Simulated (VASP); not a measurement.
# NiRh (R-3m) in VASP: notebook, part 2 of 2

VASP 6.6.1. Earlier steps stand in the parts before.

**3. Single point, PBEsol, collinear spin, ferromagnetic start (8.61 Å³/atom)**

This run uses another cell than the first one, of 8.61 Å³/atom.

INCAR reads:

```
SYSTEM = NiRh
ALGO     = Normal         ! electronic algorithm
EDIFF    = 1E-6           ! SCF threshold, eV
ENCUT    = 520            ! plane-wave cutoff, eV
GGA      = PS             ! functional
ISIF     = 2              ! what is computed and relaxed
ISMEAR   = -1             ! smearing method
ISPIN    = 2              ! spin polarisation
LASPH    = .True.         ! aspherical terms in the spheres
LCHARG   = .False.        ! write CHGCAR
LMAXMIX  = 4              ! l up to which the mixer works
LORBIT   = 11             ! projections on sites
LREAL    = .False.        ! projectors in reciprocal space
LWAVE    = .False.        ! write WAVECAR
MAGMOM   = 1.5 1          ! initial moments
NBANDS   = 24             ! bands
NELM     = 150            ! most SCF steps
PREC     = Accurate       ! precision mode
SIGMA    = 0.05           ! smearing width, eV
```

KPOINTS reads:

```
k-points
0
Gamma
  15 15 15
  0 0 0
```

POSCAR reads:

```
NiRh
1.0
    1.1668198119      0.6736637325      3.6508005796
   -1.1668198119      0.6736637325      3.6508005796
    0.0000000000     -1.3473274650      3.6508005796
Ni Rh
1 1
Direct
    0.0000000000      0.0000000000      0.0000000000
    0.5000000000      0.5000000000      0.5000000000
```

Potentials or basis: VASP PAW PBE potentials, release 64 (Ni, Rh_pv).

Launch:

```
$ cat potpaw_PBE.64/Ni/POTCAR potpaw_PBE.64/Rh_pv/POTCAR > POTCAR
$ mpirun -np 1 vasp_std > vasp.out
```

OUTCAR:

```text
SYSTEM = NiRh
   EDIFF = 1E-6
   ENCUT = 520
   GGA = PS
   ISIF = 2
   ISMEAR = -1
   ISPIN = 2
   LASPH = .True.
   LORBIT = 11
   LREAL = .False.
   NELM = 150
   PREC = Accurate

 ion  position               nearest neighbor table
   1  0.000  0.000  0.000-   2 2.27   2 2.27   2 2.27   2 2.27   2 2.27   2 2.27
   2  0.500  0.500  0.500-   1 2.27   1 2.27   1 2.27   1 2.27   1 2.27   1 2.27

  LATTYP: Found a trigonal (rhomboedric) cell.
 ALAT       =     3.8914825157
 COS(alpha) =     0.8201926594

  Lattice vectors:

 A1 = (   1.1668198119,   0.6736637325,   3.6508005796)
 A2 = (  -1.1668198119,   0.6736637325,   3.6508005796)
 A3 = (   0.0000000000,  -1.3473274650,   3.6508005796)

Analysis of symmetry for initial positions (statically):
=====================================================================
 Subroutine PRICEL returns:
 Original cell was already a primitive cell.

 Routine SETGRP: Setting up the symmetry group for a
 trigonal (rhombohedral) supercell.

 Subroutine GETGRP returns: Found 12 space group operations
 (whereof 12 operations were pure point group operations)
 out of a pool of 12 trial point group operations.

The static configuration has the point symmetry D_3d.

Analysis of symmetry for dynamics (positions and initial velocities):
=====================================================================
 Subroutine PRICEL returns:
 Original cell was already a primitive cell.

 Routine SETGRP: Setting up the symmetry group for a
 trigonal (rhombohedral) supercell.

 Subroutine GETGRP returns: Found 12 space group operations
 (whereof 12 operations were pure point group operations)
 out of a pool of 12 trial point group operations.

The dynamic configuration has the point symmetry D_3d.

Analysis of structural, dynamic, and magnetic symmetry:
=====================================================================
 Subroutine PRICEL returns:
 Original cell was already a primitive cell.

 Routine SETGRP: Setting up the symmetry group for a
 trigonal (rhombohedral) supercell.

 Subroutine GETGRP returns: Found 12 space group operations
[... 149 lines left out ...]
  free energy    TOTEN  =       -10.92808641 eV

  energy without entropy =      -10.91177351  energy(sigma->0) =      -10.91992996

 E-fermi :  17.7016     XC(G=0): -16.2150

 val. band max:       17.6985227451   @ k =  -0.2667   0.1333   0.0667
 cond. band min:      17.7025503946   @ k =  -0.1333  -0.2667   0.0667
 fundamental gap:      0.0040276495
 Fermi energy:        17.7015722172

 spin component 1

 k-point     1 :       0.0000    0.0000    0.0000
  band No.  band energies     occupation
      1     -30.2441      1.00000
      2     -29.1395      1.00000
      3     -29.1395      1.00000
      4       6.4906      1.00000
      5       8.7529      1.00000
      6      12.4859      1.00000
[... 637 lines left out ...]
     23      45.4893      0.00000
     24      47.3520      0.00000

 [... further k-points ...]

 spin component 2

 k-point     1 :       0.0000    0.0000    0.0000
  band No.  band energies     occupation
      1     -30.2436      1.00000
      2     -29.1392      1.00000
      3     -29.1392      1.00000
      4       6.4908      1.00000
      5       8.7533      1.00000
      6      12.4863      1.00000
[... 637 lines left out ...]
     23      45.4896      0.00000
     24      47.3522      0.00000

 [... further k-points ...]

------------------------ aborting loop because EDIFF is reached ----------------------------------------

  FORCE on cell =-STRESS in cart. coord.  units (eV):
  Direction    XX          YY          ZZ          XY          YZ          ZX
  --------------------------------------------------------------------------------------
  -------------------------------------------------------------------------------------
  Total       21.9019131     21.9019131     22.0795169      0.0000000      0.0000000      0.0000000
  in kB     2038.0099975   2038.0099975   2054.5363313      0.0000000      0.0000000      0.0000000
  external PRESSURE =    2043.5187754 kB  Pullay stress =       0.0000000 kB

 VOLUME and BASIS-vectors are now :
 -----------------------------------------------------------------------------
  energy-cutoff  :      520.00
  volume of cell :       17.22
      direct lattice vectors                 reciprocal lattice vectors
     1.166819812  0.673663733  3.650800580     0.428515179  0.247403354  0.091304175
    -1.166819812  0.673663733  3.650800580    -0.428515179  0.247403354  0.091304175
     0.000000000 -1.347327465  3.650800580     0.000000000 -0.494806707  0.091304175

 POSITION                                       TOTAL-FORCE (eV/Angst)
 -----------------------------------------------------------------------------------
      0.00000      0.00000      0.00000         0.000000     -0.000000      0.000000
      0.00000      0.00000      5.47620         0.000000      0.000000     -0.000000
 -----------------------------------------------------------------------------------
    total drift:                               -0.000000      0.000000      0.000000

  FREE ENERGIE OF THE ION-ELECTRON SYSTEM (eV)
  ---------------------------------------------------
  free  energy   TOTEN  =       -10.9280864101 eV

  energy  without entropy=      -10.9117735053  energy(sigma->0) =      -10.91992996

 total charge

# of ion       s       p       d       tot
------------------------------------------
    1        0.672   0.920   8.650  10.242
    2        0.629   6.634   7.585  14.848
--------------------------------------------------
tot          1.301   7.554  16.234  25.090

 magnetization (x)

# of ion       s       p       d       tot
------------------------------------------
    1       -0.000  -0.000   0.001   0.001
    2       -0.000  -0.000   0.000   0.000
--------------------------------------------------
tot         -0.000  -0.000   0.001   0.001
```

stdout:

```text
POSCAR found type information on POSCAR NiRh
 POSCAR found :  2 types and       2 ions
 scaLAPACK will be used
 -----------------------------------------------------------------------------
|                                                                             |
|                                                                             |
|     You enforced a specific xc type in the INCAR file but a different       |
|     I HOPE YOU KNOW WHAT YOU ARE DOING!                                     |
|                                                                             |
 -----------------------------------------------------------------------------

 LDA part: xc-table for (Slater+PW92), standard interpolation
 POSCAR, INCAR and KPOINTS ok, starting setup
 FFT: planning ... GRIDC
 FFT: planning ... GRID_SOFT
 FFT: planning ... GRID
 WAVECAR not read
 entering main loop
```

Wall time 4.9 min (1 thread of Intel Xeon 6975P-C (Granite Rapids), shared host); peak memory 0.37 GiB.

Results:

```yaml
Free_energy: -10.9281 eV
Pressure: 204.4 GPa
Net_moment: 0.00 μB per cell
```

Caveat: the cell stands under pressure; the moments typed at the start vanished in this run; the PAW data sets were made with another functional, which shifts forces and pressure a little.
